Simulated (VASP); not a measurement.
# ScBPt3 (Pm-3m) in VASP: notebook

ScBPt3 is run at these levels: LDA; tasks: relaxation of cell and atoms.

Program: VASP 6.6.1. These are calculated values, not measurements. Logs are shortened: lines on timing, memory, paths and dates and some standing lists are left out, and cuts for length are marked.

### Step 1. The cell of the first run

The structure is cubic, space group Pm-3m (No. 221). Conventional cell: a = 4.262 Å, b = 4.262 Å, c = 4.262 Å, α = 90.00°, β = 90.00°, γ = 90.00°. Sc (site symmetry m-3m) has 12 Pt at 3.01 Å and 8 B at 3.69 Å within 4.0 Å. Within 2.8 Å of B (site symmetry m-3m) lie 6 Pt at 2.13 Å. Within 2.8 Å of Pt (site symmetry 4/mmm) lie 2 B at 2.13 Å.

### Step 2. Relaxation of cell and atoms, LDA, target pressure 2 GPa, at which the enthalpy is minimised

File INCAR:

```
SYSTEM = ScBPt3
PREC = Accurate ; ENCUT = 600
EDIFF = 1E-7 ; ISMEAR = -1
SIGMA = 0.1 ; LREAL = .FALSE.
LASPH = .TRUE. ; NELM = 60
ALGO = Normal ; ISIF = 3
LWAVE = .FALSE. ; LCHARG = .FALSE.
GGA = CA ; IBRION = 2
NSW = 80 ; EDIFFG = -0.01
PSTRESS = 20.0
```

File KPOINTS:

```
Automatic mesh
0
G
  6 6 6
  0 0 0
```

File POSCAR:

```
ScBPt3
1.0
    4.2621560000      0.0000000000      0.0000000000
    0.0000000000      4.2621560000      0.0000000000
    0.0000000000      0.0000000000      4.2621560000
Sc B Pt
1 1 3
Direct
    0.0000000000      0.0000000000      0.0000000000
    0.5000000000      0.5000000000      0.5000000000
    0.0000000000      0.5000000000      0.5000000000
    0.5000000000      0.5000000000      0.0000000000
    0.5000000000      0.0000000000      0.5000000000
```

Potentials or basis: VASP PAW LDA potentials, release 64 (Sc_sv, B, Pt).

The run is started by

```bash
$ cat potpaw_LDA.64/Sc_sv/POTCAR potpaw_LDA.64/B/POTCAR potpaw_LDA.64/Pt/POTCAR > POTCAR
$ mpirun -np 1 vasp_std > vasp.out
```

OUTCAR:

```text
SYSTEM = ScBPt3
   PREC = Accurate
   ENCUT = 600
   EDIFF = 1E-7
   ISMEAR = -1
   LREAL = .FALSE.
   LASPH = .TRUE.
   NELM = 60
   ISIF = 3
   GGA = CA
   IBRION = 2
   NSW = 80
   EDIFFG = -0.01
   PSTRESS = 20.0

 ion  position               nearest neighbor table
   1  0.000  0.000  0.000-   3 3.01   4 3.01   5 3.01   3 3.01   5 3.01   3 3.01   4 3.01   3 3.01
                             4 3.01   5 3.01   5 3.01   4 3.01
   2  0.500  0.500  0.500-   3 2.13   4 2.13   5 2.13   4 2.13   5 2.13   3 2.13
   3  0.000  0.500  0.500-   2 2.13   2 2.13   4 3.01   5 3.01   1 3.01   4 3.01   1 3.01   5 3.01
                             1 3.01   1 3.01   4 3.01   5 3.01   4 3.01   5 3.01
   4  0.500  0.500  0.000-   2 2.13   2 2.13   3 3.01   5 3.01   1 3.01   3 3.01   5 3.01   1 3.01
                             5 3.01   5 3.01   1 3.01   3 3.01   3 3.01   1 3.01
   5  0.500  0.000  0.500-   2 2.13   2 2.13   3 3.01   4 3.01   1 3.01   4 3.01   1 3.01   3 3.01
                             4 3.01   4 3.01   1 3.01   3 3.01   1 3.01   3 3.01

  LATTYP: Found a simple cubic cell.
 ALAT       =     4.2621560000

  Lattice vectors:

 A1 = (   4.2621560000,   0.0000000000,   0.0000000000)
 A2 = (   0.0000000000,   4.2621560000,   0.0000000000)
 A3 = (   0.0000000000,   0.0000000000,   4.2621560000)

Analysis of symmetry for initial positions (statically):
=====================================================================
 Subroutine PRICEL returns:
 Original cell was already a primitive cell.

 Routine SETGRP: Setting up the symmetry group for a
 simple cubic supercell.

 Subroutine GETGRP returns: Found 48 space group operations
 (whereof 48 operations were pure point group operations)
 out of a pool of 48 trial point group operations.

The static configuration has the point symmetry O_h .

Analysis of symmetry for dynamics (positions and initial velocities):
=====================================================================
 Subroutine PRICEL returns:
 Original cell was already a primitive cell.

 Routine SETGRP: Setting up the symmetry group for a
 simple cubic supercell.

 Subroutine GETGRP returns: Found 48 space group operations
 (whereof 48 operations were pure point group operations)
 out of a pool of 48 trial point group operations.

The dynamic configuration has the point symmetry O_h .

 Subroutine INISYM returns: Found 48 space group operations
 (whereof 48 operations are pure point group operations),
 and found     1 'primitive' translations

----------------------------------------------------------------------------------------

                                     Primitive cell

  volume of cell :      77.4262
[... 95 lines left out ...]
   NFREE  =      1    steps in history (QN), initial steepest desc. (CG)
   ISIF   =      3    stress and relaxation
   ISYM   =      2    0-nonsym 1-usesym 2-fastsym
   POTIM  = 0.5000    time-step for ionic-motion
   TEBEG  =    0.0;   TEEND  =   0.0 temperature during run
   PSTRESS=   20.0 pullay stress
   NELECT =      44.0000    total number of electrons
   NUPDOWN=      -1.0000    fix difference up-down
   EMIN   =  10.00;   EMAX   =-10.00  energy-range for DOS
   EFERMI =   0.00;   METHOD = LEGACY
   ISMEAR =    -1;   SIGMA  =   0.10  broadening in eV -4-tet -1-fermi 0-gaus
   EFERMI_NEDOS =   21; number of points for ismear=-14 and -15
   IALGO  =     38    algorithm
   IMIX   =      4    mixing-type and parameters
     AMIX     =   0.40;   BMIX     =  1.00
     AMIX_MAG =   1.60;   BMIX_MAG =  1.00
  volume/ion in A,a.u.               =      15.49       104.50
  Fermi-wavevector in a.u.,A,eV,Ry     =   1.356010  2.562488 25.017909  1.838764
  Thomas-Fermi vector in A             =   2.483050
   LORBIT       =      0    0 simple, 1 ext, 2 COOP (PROOUT), +10 PAW based schemes
   GGA     = CA    functional components
   LHFCALC =     F    Hartree Fock is set to
   AEXX    =    0.0000 exact exchange contribution
   IVDW    =     0    specifies the selected vdW correction
   LEPSILON=     F    determine dielectric tensor
   LRPA    =     F    only Hartree local field effects (RPA)
 conjugate gradient relaxation of ions
 non-spin polarized calculation
  energy-cutoff  :      600.00
  volume of cell :       77.43
 maximum number of plane-waves:      2605
 NGX is ok and might be reduce to    36
   NGX = 17   NGY = 17   NGZ = 17

--------------------------------------- Ionic step        1  -------------------------------------------

 number of electron      44.0000005 magnetization

 Free energy of the ion-electron system (eV)
  ---------------------------------------------------
  ext. energy  EPLUGINS =         0.00000000
  ---------------------------------------------------
  free energy    TOTEN  =       -39.71803669 eV

  energy without entropy =      -39.61241939  energy(sigma->0) =      -39.66522804

------------------------ aborting loop because EDIFF is reached ----------------------------------------

  FORCE on cell =-STRESS in cart. coord.  units (eV):
  Direction    XX          YY          ZZ          XY          YZ          ZX
  --------------------------------------------------------------------------------------
  -------------------------------------------------------------------------------------
  Total       -5.2690052     -5.2690052     -5.2690052      0.0000000      0.0000000     -0.0000000
  in kB     -109.0312988   -109.0312988   -109.0312988      0.0000000      0.0000000     -0.0000000
  external PRESSURE =    -129.0312988 kB  Pullay stress =      20.0000000 kB
[... 28 lines left out ...]
--------------------------------------- Ionic step        2  -------------------------------------------

 number of electron      43.9999995 magnetization

 E-fermi :  11.6165     XC(G=0): -13.4055

 val. band max:       11.5958908437   @ k =   0.3333   0.3333   0.3333
 cond. band min:      11.7124818504   @ k =   0.5000   0.1667   0.1667
 fundamental gap:      0.1165910067
 Fermi energy:        11.6165310512

 k-point     1 :       0.0000    0.0000    0.0000
  band No.  band energies     occupation
      1     -38.1848      2.00000
      2     -17.1817      2.00000
      3     -17.1817      2.00000
      4     -17.1817      2.00000
      5      -2.4927      2.00000
      6       2.8954      2.00000
[... 650 lines left out ...]
--------------------------------------- Ionic step        4  -------------------------------------------

 number of electron      43.9999993 magnetization

 Free energy of the ion-electron system (eV)
  ---------------------------------------------------
  ext. energy  EPLUGINS =         0.00000000
  ---------------------------------------------------
  free energy    TOTEN  =       -39.86815591 eV

  energy without entropy =      -39.76562961  energy(sigma->0) =      -39.81689276

 E-fermi :   9.5825     XC(G=0): -12.7460

 val. band max:        9.5602138034   @ k =   0.3333   0.1667   0.1667
 cond. band min:       9.7220971888   @ k =   0.5000   0.1667   0.1667
 fundamental gap:      0.1618833854
 Fermi energy:         9.5825255772

 k-point     1 :       0.0000    0.0000    0.0000
  band No.  band energies     occupation
      1     -40.4158      2.00000
      2     -19.3569      2.00000
      3     -19.3569      2.00000
      4     -19.3569      2.00000
      5      -3.0924      2.00000
      6       1.9690      2.00000
[... 605 lines left out ...]
  energy  without entropy=      -39.7656296128  energy(sigma->0) =      -39.81689276

  enthalpy is  TOTEN    =       -38.9628458251 eV   P V=        0.9053100872

 reached required accuracy - stopping structural energy minimisation
```

OSZICAR:

```text
N       E                     dE             d eps       ncg     rms          rms(c)
DAV:   1     0.443287885439E+03    0.44329E+03   -0.22314E+04  1048   0.195E+03
[... 43 lines left out ...]
DAV:   2    -0.398683426698E+02    0.15941E-02   -0.73858E-03  1290   0.613E-01    0.119E-01
DAV:   3    -0.398681911738E+02    0.15150E-03   -0.11986E-03  1628   0.421E-01    0.469E-02
DAV:   4    -0.398681571593E+02    0.34014E-04   -0.15164E-04  1610   0.857E-02    0.319E-02
DAV:   5    -0.398681559743E+02    0.11850E-05   -0.22877E-05  1560   0.342E-02    0.997E-03
DAV:   6    -0.398681561009E+02   -0.12660E-06   -0.57966E-06  1544   0.176E-02    0.411E-03
DAV:   7    -0.398681559061E+02    0.19482E-06   -0.16059E-06  1594   0.878E-03    0.343E-04
DAV:   8    -0.398681559123E+02   -0.61718E-08   -0.33955E-08   586   0.163E-03
   4 F= -.38962846E+02 E0= -.38911583E+02  d E =-.211322E+00
```

CONTCAR:

```text
ScBPt3
   1.00000000000000
     4.1702233472535593   -0.0000000000000000   -0.0000000000000000
     0.0000000000000000    4.1702233472535593    0.0000000000000000
    -0.0000000000000000    0.0000000000000000    4.1702233472535593
  Sc              B               Pt
     1     1     3
Direct
     0.0000000000000000    0.0000000000000000    0.0000000000000000
     0.5000000000000000    0.5000000000000000    0.5000000000000000
     0.0000000000000000    0.5000000000000000    0.5000000000000000
     0.5000000000000000    0.5000000000000000    0.0000000000000000
     0.5000000000000000    0.0000000000000000    0.5000000000000000

  0.00000000E+00  0.00000000E+00  0.00000000E+00
  0.00000000E+00  0.00000000E+00  0.00000000E+00
  0.00000000E+00  0.00000000E+00  0.00000000E+00
  0.00000000E+00  0.00000000E+00  0.00000000E+00
  0.00000000E+00  0.00000000E+00  0.00000000E+00
```

It took 62 s on 1 thread of Intel Xeon 6975P-C (Granite Rapids), shared host; peak memory 0.22 GiB.

Results:

```
Free energy                                                : -39.8682 eV
Relaxed volume                                             : 14.50 Å³/atom
Relaxed cell                                               : a = 4.170 Å, b = 4.170 Å, c = 4.170 Å, α = 90.00°, β = 90.00°, γ = 90.00°
Space group after relaxing (to 0.1 Å)                      : Pm-3m (No. 221)
Energy change on relaxing (the run minimises the enthalpy) : -30.0 meV/atom
Ionic steps                                                : 4
Pressure after relaxing                                    : 1.9 GPa
Band gap on the k mesh                                     : zero (bands 22 and 23 overlap by 1.33 eV)
```

The path:
```
step  energy change (eV)  largest force (eV/Å)  pressure (GPa)  volume (Å³)
   1              0.0000                0.0000          -10.90        77.43
   2              0.7854                0.0000           38.33        64.28
   3             -0.1517                0.0000            1.43        72.68
   4             -0.1501                0.0000            1.90        72.52
```

Final structure:
```
Sc B Pt
1.0
     4.17022    0.00000    0.00000
     0.00000    4.17022    0.00000
     0.00000    0.00000    4.17022
Sc B Pt
1 1 3
Direct
  0.00000 0.00000 0.00000
  0.50000 0.50000 0.50000
  0.00000 0.50000 0.50000
  0.50000 0.50000 0.00000
  0.50000 0.00000 0.50000
```

Caveat: the cell is relaxed towards a set pressure, so the run minimises the enthalpy, not the energy; the highest band is partly filled, so the run has too few bands; spin-orbit coupling is left out, which moves the levels of the heavy elements.

### Step 3. Relaxation of cell and atoms, LDA, target pressure 5 GPa, at which the enthalpy is minimised

File INCAR:

```
PREC = Accurate
ENCUT = 600
EDIFF = 1E-7
ISMEAR = -1
SIGMA = 0.1
LREAL = F
LASPH = T
NELM = 60
ALGO = Normal
ISIF = 3
LWAVE = F
LCHARG = F
IBRION = 2
NSW = 80
EDIFFG = -0.01
PSTRESS = 50.0
```

File KPOINTS:

```
regular mesh
0
Gamma
  6 6 6
```

POSCAR is that of step 2.

Potentials or basis: VASP PAW LDA potentials, release 64 (Sc_sv, B, Pt).

The run is started by

```bash
$ cat potpaw_LDA.64/Sc_sv/POTCAR potpaw_LDA.64/B/POTCAR potpaw_LDA.64/Pt/POTCAR > POTCAR
$ mpirun -np 1 vasp_std > vasp.out
```

It took 94 s on 1 thread of Intel Xeon 6975P-C (Granite Rapids), shared host; peak memory 0.22 GiB.

It converged, with:

```
Free energy                                                : -39.8478 eV
Relaxed volume                                             : 14.32 Å³/atom
Relaxed cell                                               : a = 4.152 Å, b = 4.152 Å, c = 4.152 Å, α = 90.00°, β = 90.00°, γ = 90.00°
Space group after relaxing (to 0.1 Å)                      : Pm-3m (No. 221)
Energy change on relaxing (the run minimises the enthalpy) : -26.0 meV/atom
Ionic steps                                                : 7
Pressure after relaxing                                    : 5.0 GPa
Band gap on the k mesh                                     : zero (bands 22 and 23 overlap by 1.33 eV)
```

The path:
| step | energy change (eV) | largest force (eV/Å) | pressure (GPa) | volume (Å³) |
| --- | --- | --- | --- | --- |
| 1 | 0.0000 | 0.0000 | -10.90 | 77.43 |
| 2 | 1.6231 | 0.0000 | 57.32 | 61.45 |
| 3 | -0.1378 | 0.0000 | 4.05 | 71.86 |
| 4 | -0.1315 | 0.0000 | 4.81 | 71.63 |
| 5 | -0.1280 | 0.0000 | 5.19 | 71.52 |
| 6 | -0.1328 | 0.0000 | 4.67 | 71.67 |
| 7 | -0.1298 | 0.0000 | 5.00 | 71.58 |

Final structure:
```
CELL_PARAMETERS angstrom
4.15198 0.00000 0.00000
0.00000 4.15198 0.00000
0.00000 0.00000 4.15198
ATOMIC_POSITIONS crystal
Sc 0.00000 0.00000 0.00000
B 0.50000 0.50000 0.50000
Pt 0.00000 0.50000 0.50000
Pt 0.50000 0.50000 0.00000
Pt 0.50000 0.00000 0.50000
```

Levels at points of the mesh, in eV from the Fermi level:
| k point | band 19 | band 20 | band 21 | band 22 | band 23 | band 24 | band 25 | band 26 |
| --- | --- | --- | --- | --- | --- | --- | --- | --- |
| (0.00, 0.00, 0.00) | -2.62 | -1.15 | -1.12 | -1.12 | -1.12 | 1.43 | 1.43 | 2.59 |
| (0.50, 0.00, 0.00) | -2.97 | -2.51 | -1.12 | 0.21 | 0.21 | 1.22 | 1.33 | 1.52 |
| (0.50, 0.50, 0.00) | -2.89 | -2.50 | -1.99 | -0.30 | -0.30 | 0.87 | 0.87 | 1.39 |
| (0.50, 0.50, 0.50) | -1.33 | -1.33 | -0.87 | -0.87 | -0.87 | 0.25 | 0.25 | 0.25 |

Caveat: the cell is relaxed towards a set pressure, so the run minimises the enthalpy, not the energy; the highest band is partly filled, so the run has too few bands; spin-orbit coupling is left out, which moves the levels of the heavy elements.

(Part 1 of 2 ends here.)

The gap in the log of VASP goes by the Fermi energy; the results here count the filled bands.